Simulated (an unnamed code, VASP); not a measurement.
# BAs in two plane-wave programs

Aim: how closely do two programs agree when they are given the same cell, functional and k mesh? The cell is taken from a series of runs on this material, whose earlier steps may have relaxed, scaled, displaced or heated it; both programs get it as it stands.

Main program and level: unnamed code; plane waves, with VASP 6.6.1 beside it; PBE.

## (1) The starting structure

The structure is tetragonal, space group I-4m2 (No. 119). The conventional cell has a = 3.367 Å, b = 3.367 Å, c = 4.832 Å, α = 90.00°, β = 90.00°, γ = 90.00°. Nearest to B lie 4 As at 2.07 Å. As has 4 B at 2.07 Å nearest. Farther neighbours are not listed.

Structure file:

```xyz
2
Lattice="0.0000 2.3806 2.4161 2.3806 0.0000 2.4161 2.3806 2.3806 0.0000" Properties=species:S:1:pos:R:3 pbc="T T T"
B     0.0000    0.0000    0.0000
As    3.5709    3.5709    3.6241
```

## (2) VASP: zone-centre phonons, PBE

Second derivatives magnify differences that forces hide, and they need a tight electronic threshold.

Lines of VASP's logs that name or quote its potential files are left out.

INCAR reads:

```
SYSTEM = BAs
PREC = Accurate
ENCUT = 500
EDIFF = 1E-08
NELM = 120
ISMEAR = 0
SIGMA = 0.01
LREAL = .FALSE.
ALGO = Normal
GGA = PE
NBANDS = 10
LORBIT = 11
LWAVE = .FALSE.
LCHARG = .FALSE.
ISIF = 2
IBRION = 8
LEPSILON = .TRUE.
LASPH = .TRUE.
GGA_COMPAT = .FALSE.
EFERMI = MIDGAP
KPAR = 2
```

POSCAR reads:

```
BAs
1.0
    0.0000000000      2.3806173713      2.4160534594
    2.3806173713      0.0000000000      2.4160534594
    2.3806173713      2.3806173713      0.0000000000
B As
1 1
Direct
    0.0000000000      0.0000000000      0.0000000000
    0.7500000000      0.7500000000      0.7500000000
```

KPOINTS reads:

```
Automatic mesh
0
Gamma
12 12 12
0 0 0
```

PAW data sets: B and As (PBE family, release 64).

The run is started by

```console
mpirun -np 2 vasp_std
```

Numbers of over 12 decimals in the logs are rounded to 6 here.

Log:

```text
[banner, memory and clock lines left out]
running    2 mpi-ranks, on    1 nodes
 distrk:  each k-point on    1 cores,    2 groups
 distr:  one band on    1 cores,    1 groups

 POSCAR found type information on POSCAR B As
 POSCAR found :  2 types and       2 ions
 LDA part: xc-table for (Slater+PW92), standard interpolation
 POSCAR, INCAR and KPOINTS ok, starting setup
 FFT: planning ... GRIDC
 FFT: planning ... GRID_SOFT
 FFT: planning ... GRID
 WAVECAR not read
 entering main loop
       N       E                     dE             d eps       ncg     rms          rms(c)
DAV:   1     0.120329693545E+02    0.12033E+02   -0.37835E+03  3260   0.689E+02
DAV:   2    -0.114091878026E+02   -0.23442E+02   -0.22379E+02  4714   0.105E+02
DAV:   3    -0.120340904726E+02   -0.62490E+00   -0.62365E+00  3860   0.169E+01
DAV:   4    -0.120358530877E+02   -0.17626E-02   -0.17625E-02  3958   0.100E+00
DAV:   5    -0.120358556174E+02   -0.25297E-05   -0.25297E-05  3806   0.381E-02    0.490E+00
DAV:   6    -0.114710293485E+02    0.56483E+00   -0.16283E+00  3508   0.558E+00    0.239E+00
DAV:   7    -0.114127168027E+02    0.58313E-01   -0.19309E-01  3998   0.231E+00    0.975E-01
DAV:   8    -0.114059723105E+02    0.67445E-02   -0.20852E-02  3610   0.869E-01    0.101E-01
DAV:   9    -0.114062796805E+02   -0.30737E-03   -0.73182E-04  3762   0.170E-01    0.581E-02
DAV:  10    -0.114064436496E+02   -0.16397E-03   -0.21988E-04  3606   0.956E-02    0.133E-02
DAV:  11    -0.114064491491E+02   -0.54995E-05   -0.58534E-06  4094   0.174E-02    0.113E-02
DAV:  12    -0.114064491389E+02    0.10202E-07   -0.27839E-06  3598   0.974E-03    0.337E-03
DAV:  13    -0.114064491906E+02   -0.51655E-07   -0.84540E-08  3938   0.202E-03    0.114E-03
DAV:  14    -0.114064493063E+02   -0.11567E-06   -0.15493E-08  3582   0.860E-04    0.111E-04
DAV:  15    -0.114064493115E+02   -0.52629E-08   -0.36313E-10  2062   0.151E-04
   1 F= -.11406449E+02 E0= -.11406449E+02  d E =0.000000E+00
 Linear response reoptimize wavefunctions to high precision
DAV:   1    -0.114064493023E+02    0.92300E-08   -0.97194E-11  2290   0.570E-05
DAV:   2    -0.114064493023E+02    0.10232E-10   -0.39335E-12  1956   0.144E-05
 Linear response G [H, r] |phi>, progress :
  Direction:   1
       N       E                     dE             d eps       ncg     rms
RMM:   1    -0.441623264654E+02   -0.44162E+02   -0.29574E+01  8299   0.457E+01
RMM:   2    -0.346309401907E+02    0.95314E+01   -0.27120E+00  5361   0.110E+01
RMM:   3    -0.346434474239E+02   -0.12507E-01    0.38105E-03  5637   0.910E-01
RMM:   4    -0.346460314139E+02   -0.25840E-02    0.25218E-03  5790   0.102E-01
RMM:   5    -0.346462829709E+02   -0.25156E-03    0.29367E-04  5786   0.121E-02
RMM:   6    -0.346463099056E+02   -0.26935E-04    0.29407E-05  5796   0.186E-03
RMM:   7    -0.346463126575E+02   -0.27519E-05    0.14854E-06  5313   0.466E-04
RMM:   8    -0.346463129270E+02   -0.26955E-06   -0.35531E-06  4773   0.294E-04
RMM:   9    -0.346463127984E+02    0.12867E-06   -0.87715E-06  4386   0.276E-04
RMM:  10    -0.346463127880E+02    0.10336E-07   -0.67643E-06  3906   0.276E-04
RMM:  11    -0.346463127621E+02    0.25905E-07   -0.41311E-06  3465   0.277E-04
 Linear response G [H, r] |phi>, progress :
  Direction:   2
       N       E                     dE             d eps       ncg     rms
RMM:   1    -0.353834527025E+02   -0.35383E+02    0.19764E+01  8133   0.431E+01
RMM:   2    -0.299939686891E+02    0.53895E+01   -0.19764E+00  5312   0.963E+00
RMM:   3    -0.300074364420E+02   -0.13468E-01    0.53812E-03  5679   0.801E-01
RMM:   4    -0.300097572417E+02   -0.23208E-02    0.22495E-03  5811   0.903E-02
RMM:   5    -0.300099809800E+02   -0.22374E-03    0.26479E-04  5822   0.110E-02
RMM:   6    -0.300100052793E+02   -0.24299E-04    0.26735E-05  5779   0.165E-03
RMM:   7    -0.300100077575E+02   -0.24781E-05    0.19112E-06  5273   0.383E-04
RMM:   8    -0.300100080114E+02   -0.25392E-06   -0.13414E-07  4801   0.223E-04
RMM:   9    -0.300100080088E+02    0.25717E-08   -0.16592E-07  4456   0.207E-04
RMM:  10    -0.300100080088E+02    0.16048E-10    0.75046E-07  3970   0.207E-04
RMM:  11    -0.300100080187E+02   -0.99197E-08   -0.10537E-06  3539   0.207E-04
 Linear response G [H, r] |phi>, progress :
  Direction:   3
       N       E                     dE             d eps       ncg     rms
RMM:   1    -0.395228319166E+02   -0.39523E+02   -0.62630E+00  8110   0.442E+01
RMM:   2    -0.323188129629E+02    0.72040E+01   -0.23724E+00  5302   0.101E+01
RMM:   3    -0.323228932839E+02   -0.40803E-02   -0.18920E-02  5594   0.842E-01
RMM:   4    -0.323231663943E+02   -0.27311E-03    0.12874E-04  5765   0.944E-02
RMM:   5    -0.323232022985E+02   -0.35904E-04    0.29652E-05  5732   0.114E-02
RMM:   6    -0.323232056466E+02   -0.33481E-05    0.10573E-06  5733   0.175E-03
RMM:   7    -0.323232059552E+02   -0.30869E-06   -0.17042E-06  5178   0.451E-04
RMM:   8    -0.323232059636E+02   -0.83317E-08   -0.15303E-06  4687   0.289E-04
[...]
RMM:   3    -0.573410756284E+00   -0.23435E-04   -0.31384E-05  5567   0.246E-02
RMM:   4    -0.573410983318E+00   -0.22703E-06   -0.21746E-07  5600   0.214E-03
RMM:   5    -0.573410985050E+00   -0.17328E-08   -0.15485E-09  5073   0.209E-04
 change of polarisation eV/A/(eV/A) component  2 :     0.453     1.147    -0.327
[...]
change of polarisation eV/A/(eV/A) component  2 :     0.257     1.321     0.020
 dielectric tensor                  component  2 :     1.697     9.731     0.134
 Linear response to external field, progress :
  Direction:   3
       N       E                     dE             d eps       ncg     rms          rms(c)
RMM:   1    -0.686644156922E+00   -0.68664E+00   -0.31396E+00 12620   0.302E+00
RMM:   2    -0.703475379484E+00   -0.16831E-01   -0.69701E-03  9216   0.408E-01    0.128E+00
RMM:   3    -0.695204485939E+00    0.82709E-02   -0.57933E-03  9437   0.452E-01    0.750E-01
RMM:   4    -0.729497767405E+00   -0.34293E-01   -0.85487E-03  9242   0.575E-01    0.833E-02
RMM:   5    -0.735174730014E+00   -0.56770E-02   -0.19204E-04  9445   0.929E-02    0.120E-02
RMM:   6    -0.735483571279E+00   -0.30884E-03   -0.29940E-06  9741   0.126E-02    0.621E-03
RMM:   7    -0.735739729856E+00   -0.25616E-03   -0.21984E-06  9424   0.111E-02    0.516E-04
RMM:   8    -0.735745939918E+00   -0.62101E-05   -0.12558E-08 10011   0.726E-04    0.158E-04
RMM:   9    -0.735744762067E+00    0.11779E-05   -0.25855E-09  9235   0.335E-04    0.390E-05
RMM:  10    -0.735745198837E+00   -0.43677E-06   -0.26663E-09  8672   0.922E-05    0.536E-06
 change of polarisation eV/A/(eV/A) component  3 :     0.484     0.103     1.360
 dielectric tensor                  component  3 :     3.199     0.679     9.989
 Linear response DOF=           4
 Linear response progress:
  Degree of freedom:   1/  4
       N       E                     dE             d eps       ncg     rms          rms(c)
RMM:   1    -0.433133266699E-01   -0.43313E-01    0.12640E-03 22752   0.109E+00
RMM:   2    -0.403229223231E-01    0.29904E-02   -0.10683E-03 14934   0.215E-01    0.948E-02
RMM:   3    -0.403981821298E-01   -0.75260E-04   -0.11537E-04 15861   0.624E-02    0.505E-02
RMM:   4    -0.406763733538E-01   -0.27819E-03   -0.10798E-04 15429   0.596E-02    0.799E-03
RMM:   5    -0.406479874852E-01    0.28386E-04   -0.11658E-06 16366   0.928E-03    0.708E-04
RMM:   6    -0.406455753761E-01    0.24121E-05   -0.17363E-08 16418   0.864E-04    0.331E-04
RMM:   7    -0.406448508902E-01    0.72449E-06   -0.49405E-09 16546   0.412E-04    0.540E-05
RMM:   8    -0.406450307810E-01   -0.17989E-06   -0.37326E-10 16808   0.978E-05    0.167E-05
RMM:   9    -0.406449911977E-01    0.39583E-07   -0.27996E-10 17147   0.383E-05    0.458E-06
RMM:  10    -0.406449953617E-01   -0.41641E-08   -0.21353E-09 16753   0.195E-05    0.523E-07
 first order change of Fermi-energy   0.20364E-04
 force on displaced ion       1 direction 1 : -16.666   0.000  -0.000
 Born effective charge ion    1 direction 1 :  -0.527   0.000   0.000
 Linear response progress:
  Degree of freedom:   2/  4
       N       E                     dE             d eps       ncg     rms          rms(c)
RMM:   1    -0.430127530770E-01   -0.43013E-01    0.49763E-03 13129   0.109E+00
RMM:   2    -0.403548203829E-01    0.26579E-02   -0.10843E-03  8794   0.215E-01    0.959E-02
RMM:   3    -0.404281067455E-01   -0.73286E-04   -0.12053E-04  9215   0.635E-02    0.511E-02
RMM:   4    -0.407116981099E-01   -0.28359E-03   -0.11170E-04  9010   0.608E-02    0.791E-03
RMM:   5    -0.406824111846E-01    0.29287E-04   -0.11374E-06  9529   0.926E-03    0.700E-04
RMM:   6    -0.406801194229E-01    0.22918E-05   -0.10188E-08  9547   0.849E-04    0.336E-04
RMM:   7    -0.406795380774E-01    0.58135E-06   -0.23963E-09  9623   0.396E-04    0.483E-05
RMM:   8    -0.406797153329E-01   -0.17726E-06    0.56747E-10  9795   0.886E-05    0.164E-05
RMM:   9    -0.406796802459E-01    0.35087E-07    0.81078E-10  9982   0.389E-05    0.448E-06
RMM:  10    -0.406796845956E-01   -0.43497E-08    0.53576E-10  9559   0.185E-05    0.128E-06
 first order change of Fermi-energy   0.35271E+01
 force on displaced ion       1 direction 3 :   0.000   0.000 -16.627
 Born effective charge ion    1 direction 3 :   0.000   0.000  -0.505
 Linear response progress:
  Degree of freedom:   3/  4
       N       E                     dE             d eps       ncg     rms          rms(c)
RMM:   1    -0.390968608581E-01   -0.39097E-01    0.29550E-02 23227   0.114E+00
RMM:   2    -0.367406102969E-01    0.23563E-02   -0.86469E-04 15182   0.213E-01    0.935E-02
RMM:   3    -0.366199412394E-01    0.12067E-03   -0.76552E-06 16259   0.291E-02    0.557E-02
RMM:   4    -0.366340531312E-01   -0.14112E-04   -0.22104E-05 15830   0.363E-02    0.357E-03
RMM:   5    -0.366331142987E-01    0.93883E-06    0.56017E-08 16700   0.366E-03    0.846E-04
RMM:   6    -0.366303924556E-01    0.27218E-05    0.79863E-09 16463   0.102E-03    0.225E-04
RMM:   7    -0.366282710369E-01    0.21214E-05    0.49314E-09 16821   0.364E-04    0.351E-05
RMM:   8    -0.366282163557E-01    0.54681E-07    0.16015E-09 17306   0.458E-05    0.238E-05
RMM:   9    -0.366283443801E-01   -0.12802E-06   -0.29975E-09 16957   0.444E-05    0.306E-06
RMM:  10    -0.366283351268E-01    0.92533E-08   -0.31046E-09 16407   0.134E-05    0.197E-06
 first order change of Fermi-energy  -0.33814E-06
 force on displaced ion       2 direction 1 : -16.662  -0.000   0.000
 Born effective charge ion    2 direction 1 :   0.521   0.000   0.000
 Linear response progress:
  Degree of freedom:   4/  4
       N       E                     dE             d eps       ncg     rms          rms(c)
RMM:   1    -0.388545369701E-01   -0.38855E-01    0.33659E-02 13303   0.114E+00
RMM:   2    -0.368405998777E-01    0.20139E-02   -0.89886E-04  8890   0.213E-01    0.953E-02
RMM:   3    -0.367255776930E-01    0.11502E-03   -0.16302E-05  9489   0.290E-02    0.567E-02
RMM:   4    -0.367528090979E-01   -0.27231E-04   -0.23374E-05  9241   0.361E-02    0.356E-03
RMM:   5    -0.367499402853E-01    0.28688E-05   -0.15625E-07  9721   0.351E-03    0.870E-04
RMM:   6    -0.367466320777E-01    0.33082E-05   -0.11427E-08  9581   0.104E-03    0.222E-04
RMM:   7    -0.367447444258E-01    0.18877E-05    0.52835E-10  9858   0.317E-04    0.371E-05
RMM:   8    -0.367446910672E-01    0.53359E-07    0.62341E-10 10008   0.438E-05    0.246E-05
RMM:   9    -0.367448232293E-01   -0.13216E-06   -0.48110E-10  9930   0.415E-05    0.243E-06
RMM:  10    -0.367448145234E-01    0.87059E-08   -0.95692E-11  9497   0.131E-05    0.148E-06
 first order change of Fermi-energy  -0.35265E+01
 force on displaced ion       2 direction 3 :   0.000   0.000 -16.628
 Born effective charge ion    2 direction 3 :   0.000   0.000   0.499
 Born effective charges drift removed
 Linear response finished
```

From OUTCAR (step 2):

```text
ion  position               nearest neighbor table
   1  0.000  0.000  0.000-   2 2.07   2 2.07   2 2.07   2 2.07
   2  0.750  0.750  0.750-   1 2.07   1 2.07   1 2.07   1 2.07

  LATTYP: Found a body centered tetragonal cell.
 ALAT       =     3.3667013733
 C/A-ratio  =     1.4352644868

 Subroutine GETGRP returns: Found  8 space group operations
 (whereof  8 operations were pure point group operations)

The static configuration has the point symmetry D_2d.

 Found    163 irreducible k-points:

   k-points           NKPTS =    163   k-points in BZ     NKDIM =    163   number of bands    NBANDS=     10

   dimension x,y,z NGX =    28 NGY =   28 NGZ =   28
   dimension x,y,z NGXF=    56 NGYF=   56 NGZF=   56

   ENCUT  =  500.0 eV  36.75 Ry    6.06 a.u.   6.18  6.18  6.14*2*pi/ulx,y,z

   NELECT =       8.0000    total number of electrons

 k-points in reciprocal lattice and weights: Automatic mesh
   0.00000000  0.00000000  0.00000000       0.001
   0.08333333  0.00000000  0.00000000       0.005
   0.16666667  0.00000000  0.00000000       0.005
   0.25000000  0.00000000  0.00000000       0.005
   0.33333333  0.00000000  0.00000000       0.005
   0.41666667  0.00000000  0.00000000       0.005
   0.50000000  0.00000000  0.00000000       0.002
   0.08333333  0.08333333  0.00000000       0.001
   0.16666667  0.08333333  0.00000000       0.005
[...]
-0.33333333  0.16666667  0.50000000       0.002
  -0.25000000  0.25000000  0.50000000       0.001

 average (electrostatic) potential at core
       1 -26.8467       2 -48.8175

  Total        0.6436678      0.6436678      0.1135665      0.0000000      0.0000000      0.0000000
  in kB       37.6579481     37.6579481      6.6442369      0.0000000      0.0000000      0.0000000
  external PRESSURE =      27.3200443 kB  Pullay stress =       0.0000000 kB

  energy-cutoff  :      500.00
  volume of cell :       27.39
      direct lattice vectors                 reciprocal lattice vectors
     0.000000000  2.380617371  2.416053459    -0.210029552  0.210029552  0.206949063
     2.380617371  0.000000000  2.416053459     0.210029552 -0.210029552  0.206949063
     2.380617371  2.380617371  0.000000000     0.210029552  0.210029552 -0.206949063

 POSITION                                       TOTAL-FORCE (eV/Angst)
 -----------------------------------------------------------------------------------
      0.00000      0.00000      0.00000         0.000000      0.000000     -0.000000
      3.57093      3.57093      3.62408        -0.000000     -0.000000      0.000000
 -----------------------------------------------------------------------------------
    total drift:                                0.000000      0.000000      0.000000

 MACROSCOPIC STATIC DIELECTRIC TENSOR (including local field effects in DFT)
 ------------------------------------------------------
           9.730644    -0.000000     0.000000
           0.000000     9.730644    -0.000000
           0.000000     0.000000     9.988792
 ------------------------------------------------------

 PIEZOELECTRIC TENSOR (including local field effects)  for field in x, y, z        (C/m^2)
          XX          YY          ZZ          XY          YZ          ZX
  --------------------------------------------------------------------------------
  x     0.00000     0.00000     0.00000     0.00000    -0.09289     0.00000
  y    -0.00000     0.00000     0.00000     0.00000     0.00000    -0.09289
  z     0.00000     0.00000     0.00000    -0.07535     0.00000     0.00000

 BORN EFFECTIVE CHARGES (including local field effects) (in |e|, cummulative output)
 ---------------------------------------------------------------------------------
 ion    1
    1    -0.52311     0.00000    -0.00000
    2     0.00000    -0.52311     0.00000
    3     0.00000     0.00000    -0.50190
 ion    2
    1     0.52311    -0.00000     0.00000
    2     0.00000     0.52311     0.00000
    3     0.00000     0.00000     0.50190

 Eigenvectors and eigenvalues of the dynamical matrix
 ----------------------------------------------------

   1 f  =   20.763201 THz   130.459042 2PiTHz  692.585848 cm-1    85.869662 meV
             X         Y         Z           dx          dy          dz
      0.000000  0.000000  0.000000     0.000000    0.934838   -0.000000
      3.570926  3.570926  3.624080     0.000000   -0.355076    0.000000

   2 f  =   20.763201 THz   130.459042 2PiTHz  692.585848 cm-1    85.869662 meV
             X         Y         Z           dx          dy          dz
      0.000000  0.000000  0.000000     0.934838   -0.000000    0.000000
      3.570926  3.570926  3.624080    -0.355076    0.000000    0.000000

   3 f  =   20.739575 THz   130.310592 2PiTHz  691.797752 cm-1    85.771951 meV
             X         Y         Z           dx          dy          dz
      0.000000  0.000000  0.000000     0.000000    0.000000    0.934825
      3.570926  3.570926  3.624080     0.000000    0.000000   -0.355108

   4 f/i=    0.000037 THz     0.000234 2PiTHz    0.001242 cm-1     0.000154 meV
             X         Y         Z           dx          dy          dz
      0.000000  0.000000  0.000000     0.000000    0.000000    0.355108
      3.570926  3.570926  3.624080     0.000000    0.000000    0.934825

   5 f/i=    0.000687 THz     0.004314 2PiTHz    0.022904 cm-1     0.002840 meV
             X         Y         Z           dx          dy          dz
      0.000000  0.000000  0.000000     0.032319    0.353602   -0.000000
      3.570926  3.570926  3.624080     0.085088    0.930957   -0.000000

   6 f/i=    0.000687 THz     0.004314 2PiTHz    0.022904 cm-1     0.002840 meV
             X         Y         Z           dx          dy          dz
      0.000000  0.000000  0.000000    -0.353602    0.032319   -0.000000
      3.570926  3.570926  3.624080    -0.930957    0.085088   -0.000000

 MACROSCOPIC STATIC DIELECTRIC TENSOR IONIC CONTRIBUTION
 ------------------------------------------------------
           0.108508    -0.000000     0.000000
          -0.000000     0.108508     0.000000
           0.000000     0.000000     0.100105
 ------------------------------------------------------

 ELASTIC MODULI CONTR FROM IONIC RELAXATION (kBar)
 Direction    XX          YY          ZZ          XY          YZ          ZX
 --------------------------------------------------------------------------------
 XX           0.0000      0.0000      0.0000      0.0000      0.0000      0.0000
 YY           0.0000      0.0000      0.0000      0.0000      0.0000      0.0000
 ZZ           0.0000      0.0000      0.0000      0.0000      0.0000      0.0000
 XY           0.0000      0.0000      0.0000   -178.8512      0.0000      0.0000
 YZ           0.0000      0.0000      0.0000      0.0000   -184.9603      0.0000
 ZX           0.0000      0.0000      0.0000      0.0000      0.0000   -179.3738
 --------------------------------------------------------------------------------

 PIEZOELECTRIC TENSOR IONIC CONTR  for field in x, y, z        (C/m^2)
          XX          YY          ZZ          XY          YZ          ZX
  --------------------------------------------------------------------------------
  x     0.00000     0.00000     0.00000     0.00000     0.13330    -0.00000
  y     0.00000     0.00000     0.00000     0.00000     0.00000     0.13128
  z     0.00000     0.00000     0.00000     0.12591     0.00000     0.00000
```

(Continued in part 2 of 2.)

[Lines on the potential files, build, host, timing and source positions are cut from VASP's logs without a mark.]

[Logs are printed without paths, hosts, clocks, repeated set-up lines and the standing remarks that a program may print on its own settings, such as how far it seeks lower states.]

[Hosts, paths, dates, database ids (printed as entryN), source tags and the programs' standing remarks are cut or masked in the printed files.]

[VASP runs that did not converge can be left out without a line of their own.]
